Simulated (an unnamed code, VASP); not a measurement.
# SnO2: VASP beside the unnamed code

Aim: how closely do two programs agree when they are given the same cell, functional and k mesh? The cell is taken from a series of runs on this material, whose earlier steps may have relaxed, scaled, displaced or heated it; both programs get it as it stands.

Program: the unnamed code. Level of theory: plane waves, with VASP 6.6.1 beside it; LDA, spin-orbit coupling. Results are calculated unless marked as measured.

### Step 1. The starting structure

Symmetry: Pbcn, No. 60, orthorhombic system. Conventional cell: a = 4.735 Å, b = 5.751 Å, c = 5.247 Å, α = 90.00°, β = 90.00°, γ = 90.00°. Nearest to Sn lie 6 O at 2.04 to 2.11 Å. O has 3 Sn at 2.04 to 2.11 Å nearest. Farther neighbours and most contacts between anions are not listed.

### Step 2. The unnamed code: single point, LDA, spin-orbit coupling

The unnamed code runs on its fully relativistic PAW (standard-fr) files.

A single point takes one fixed geometry, so differences don't come from the geometry; what else differs is listed under the comparison.

File input.yaml:

```yaml
crystal:
  lattice:
    - [4.73514617, 0.0, 0.0]
    - [0.0, 5.75091223, 0.0]
    - [0.0, 0.0, 5.24711425]
  atoms:
    - { symbol: Sn, position: [0.5, 0.66544775, 0.75] }
    - { symbol: Sn, position: [0.0, 0.83455225, 0.25] }
    - { symbol: Sn, position: [0.5, 0.33455225, 0.25] }
    - { symbol: Sn, position: [0.0, 0.16544775, 0.75] }
    - { symbol: O, position: [0.73030504, 0.60712347, 0.07860358] }
    - { symbol: O, position: [0.23030504, 0.89287653, 0.92139642] }
    - { symbol: O, position: [0.76969496, 0.89287653, 0.57860358] }
    - { symbol: O, position: [0.26969496, 0.60712347, 0.42139642] }
    - { symbol: O, position: [0.73030504, 0.39287653, 0.57860358] }
    - { symbol: O, position: [0.23030504, 0.10712347, 0.42139642] }
    - { symbol: O, position: [0.76969496, 0.10712347, 0.07860358] }
    - { symbol: O, position: [0.26969496, 0.39287653, 0.92139642] }
kpoints:
  mp_grid: { grid: [4, 4, 4] }
  band_path:
    path:
      - [[0.0, 0.0, 0.0], [0.5, 0.0, 0.0], [0.5, 0.5, 0.0], [0.0, 0.5, 0.0], [0.0, 0.0, 0.0], [0.0, 0.0, 0.5], [0.5, 0.0, 0.5], [0.5, 0.5, 0.5], [0.0, 0.5, 0.5], [0.0, 0.0, 0.5]]
      - [[0.5, 0.0, 0.0], [0.5, 0.0, 0.5]]
      - [[0.0, 0.5, 0.0], [0.0, 0.5, 0.5]]
      - [[0.5, 0.5, 0.0], [0.5, 0.5, 0.5]]
    npoints: 10
hamiltonian:
  xc: lda
scf:
  occupations: { method: fermi_dirac, width: 0.02 }
  n_extra_bands: 16
magnetization:
  noncollinear: true
  spin_orbit: true
output:
  eigenvalues: true
```

Command:

```
$ dft run input.yaml --threads 16 --pin off --max-ram 64512MiB --backend cuda --events-out ev --progress --plain --runs-dir out --devices 1 --max-vram 78GiB
```

Numbers of over 12 decimals in the logs are rounded to 6 here.

Log:

```text
scf.n_extra_bands = 16 over 104 filled bands (N_el = 104.0): the run solves 120 bands
GPUs: using 1 of 1 available (devices: 1).
Engine: dft, aarch64-unknown-linux-gnu
Pseudopotentials: kind: paw_fr
Pseudopotential: Sn, paw_fr, valence charge 14, recommended cutoff 420 eV (normal), Sn.paw#standard-fr
Pseudopotential: O, paw_fr, valence charge 6, recommended cutoff 420 eV (normal), O.paw#standard-fr
Functional definition: SPW92
  exchange = slater_x
  correlation = pw_c
non-collinear run that drives no moment, with spin-orbit: no starting moment large enough to seed its density (crystal.atoms[].spin), no starting occupations that ask for one, no magnetisation constraint and no magnetic field, so the semilocal B_xc is pinned to zero
concurrent solve slots: 14 of 16 are kept, ahead of what memory takes: no pass of the eigensolver takes more rounds on 14
[...]
Crystal: 12 atoms, lattice volume = 142.886 Å³
Basis set: ecut = 420 eV, 2809 PW (Γ)
Bands: 120, of which v1, the nominal top of the filled ones, is band 104 counted from 1 (103 counted from 0)
Symmetry: 8 space group operations + 8 with time reversal
Magnetic group: BNS 60.418 (UNI 516), of the structure as read, at distance tolerance 5.2e-5 Å
k-points: 27 of 64
Projection manifold: j_resolved (fully-relativistic pseudo-atomic orbitals)
Non-local potential: Sn, projectors of the file, l = 0: 2, l = 1: 4, l = 2: 4, l = 3: 4
Non-local potential: O, projectors of the file, l = 0: 2, l = 1: 4, l = 2: 2
PAW form: soft (Blöchl's): semilocal exchange-correlation on the pseudo side does not see the compensation charge
PAW frozen core: Sn, regenerated for the run's functional, and the local potential with it (the file was generated under x = pbe(κ = 0.804, μ = 0.219515), c = pbe(β = 0.066725))
PAW frozen core: O, regenerated for the run's functional, and the local potential with it (the file was generated under x = pbe(κ = 0.804, μ = 0.219515), c = pbe(β = 0.066725))
PAW one-centre angular grid: Sn, 590 points (default); XC on 64 Gauss nodes
PAW one-centre angular grid: O, 110 points (default); XC on 64 Gauss nodes
Initial density: superposition of atomic densities (chi_scale 0.1, normalization cell, long waves kept (reshape's long-wave potential 0.00 eV rms))
Initial wavefunctions: pseudopotential atomic-orbital guess
[...]
Functional: x = slater, c = lda
SCF iter   1: F=—  HF=-27970.450587 eV  |F-HF|=—  |Δ(HF+E_count)|=         —  Δρ=7.72e-2  dr2=5.77e0  dr2_m=0.00e0 (ungated)  ethr=3.10e-3  |M|=0.00e0 ∫|m|=0.00e0 μB  |m|>n=0.0e0 m-floor=0.0e0 τ_xc=0.0e0  β_m=0.30  ⟨swp⟩=6.2  Hψ=7682  notcnv=0  defer=16
preconditioner: auto → Resta (q_TF=auto, 2.588 Å⁻¹)  ε∞=3.9  [insulator: Δε(μ)=1.750 eV  Ē_g=18.527 eV  σ=0.020 eV  W_gap=1.00  n_scr=38 (ndim 8)  ℏωp=31.7 eV  f_vac=0.000  D(μ)=0.00/eV (n_scr^D=0)  ε∞_Penn≈3.9]
spin=Noncollinear: Resta preconditioning applied to the charge; magnetization (m_x, m_y, m_z) channels mix plain (no charge-response kernel on spin).
SCF iter   2: F=—  HF=-27969.409190 eV  |F-HF|=—  |Δ(HF+E_count)|=    1.04e0  Δρ=5.13e-2  dr2=2.24e0  dr2_m=0.00e0 (ungated)  ethr=3.10e-3  |M|=0.00e0 ∫|m|=0.00e0 μB  |m|>n=0.0e0 m-floor=0.0e0 τ_xc=0.0e0  β_m=0.53  ⟨swp⟩=2.3  Hψ=2147  notcnv=0  defer=240
SCF iter   3: F=—  HF=-27968.741595 eV  |F-HF|=—  |Δ(HF+E_count)|=   6.68e-1  Δρ=1.22e-2  dr2=1.49e-1  dr2_m=0.00e0 (ungated)  ethr=2.15e-3  |M|=0.00e0 ∫|m|=0.00e0 μB  |m|>n=0.0e0 m-floor=0.0e0 τ_xc=0.0e0  β_m=0.61  ⟨swp⟩=3.0  Hψ=2998  notcnv=0  defer=242
SCF iter   4: F=—  HF=-27968.690869 eV  |F-HF|=—  |Δ(HF+E_count)|=   5.07e-2  Δρ=2.26e-3  dr2=5.51e-3  dr2_m=0.00e0 (ungated)  ethr=1.44e-4  |M|=0.00e0 ∫|m|=0.00e0 μB  |m|>n=0.0e0 m-floor=0.0e0 τ_xc=0.0e0  β_m=0.77  ⟨swp⟩=2.8  Hψ=2795  notcnv=0  defer=242
SCF iter   5: F=—  HF=-27968.692365 eV  |F-HF|=—  |Δ(HF+E_count)|=   1.50e-3  Δρ=5.97e-4  dr2=4.65e-4  dr2_m=0.00e0 (ungated)  ethr=5.30e-6  |M|=0.00e0 ∫|m|=0.00e0 μB  |m|>n=0.0e0 m-floor=0.0e0 τ_xc=0.0e0  β_m=0.86  ⟨swp⟩=2.0  Hψ=2435  notcnv=0  defer=242
[...]
SCF 1 converged in 8 iterations: F = -27968.691748 eV  dr2 = 1.30e-8
[...]
SCF converged after 8 iterations
[...]
k-point 0: bands = ["-11.8489", "-11.8489", "-11.7475", "-11.7475", "-11.6824", "-11.6824", "-11.5147", "-11.5147", "-11.4230", "-11.4230", "-11.3793", "-11.3793", "-11.3066", "-11.3066", "-11.2981", "-11.2981", "-10.6137", "-10.6137", "-10.6058", "-10.6058", "-10.5755", "-10.5755", "-10.5685", "-10.5685", "-10.4499", "-10.4499", "-10.3921", "-10.3921", "-10.2874", "-10.2874", "-10.2849", "-10.2849", "-10.2447", "- [...]
  k-point 1: bands = ["-11.8094", "-11.8094", "-11.7825", "-11.7825", "-11.7656", "-11.7656", "-11.4312", "-11.4312", "-11.4126", "-11.4126", "-11.3585", "-11.3585", "-11.3184", "-11.3184", "-11.3069", "-11.3069", "-10.6416", "-10.6416", "-10.6189", "-10.6189", "-10.5945", "-10.5945", "-10.4757", "-10.4757", "-10.4469", "-10.4469", "-10.3881", "-10.3881", "-10.3395", "-10.3395", "-10.2702", "-10.2702", "-10.2382", "- [...]
  k-point 2: bands = ["-11.8475", "-11.8475", "-11.8475", "-11.8475", "-11.5790", "-11.5790", "-11.5790", "-11.5790", "-11.3527", "-11.3527", "-11.3527", "-11.3527", "-11.3088", "-11.3088", "-11.3088", "-11.3088", "-10.6494", "-10.6494", "-10.6494", "-10.6494", "-10.5556", "-10.5556", "-10.5556", "-10.5556", "-10.3735", "-10.3735", "-10.3735", "-10.3735", "-10.2981", "-10.2981", "-10.2981", "-10.2981", "-10.2214", "- [...]
  k-point 26: bands = ["-11.7094", "-11.7094", "-11.7094", "-11.7094", "-11.6911", "-11.6911", "-11.6911", "-11.6911", "-11.3890", "-11.3890", "-11.3890", "-11.3890", "-11.3693", "-11.3693", "-11.3693", "-11.3693", "-10.6072", "-10.6072", "-10.6072", "-10.6072", "-10.5822", "-10.5822", "-10.5822", "-10.5822", "-10.4146", "-10.4146", "-10.4146", "-10.4146", "-10.4030", "-10.4030", "-10.4030", "-10.4030", "-10.2037", " [...]
```

It took 8.9 s on 1 × NVIDIA GB200 (shared by up to 2 runs) with 16 threads of Arm Neoverse V2, shared host; peak memory 2.6 GiB.

[end of part 1 of 2]

[Lines on the potential files, build, host, timing and source positions are cut from VASP's logs without a mark.]

[Logs are printed without paths, hosts, clocks, repeated set-up lines and the standing remarks that a program may print on its own settings, such as how far it seeks lower states.]

[Hosts, paths, dates, database ids (printed as entryN), source tags and the programs' standing remarks are cut or masked in the printed files.]

[VASP runs that did not converge can be left out without a line of their own.]
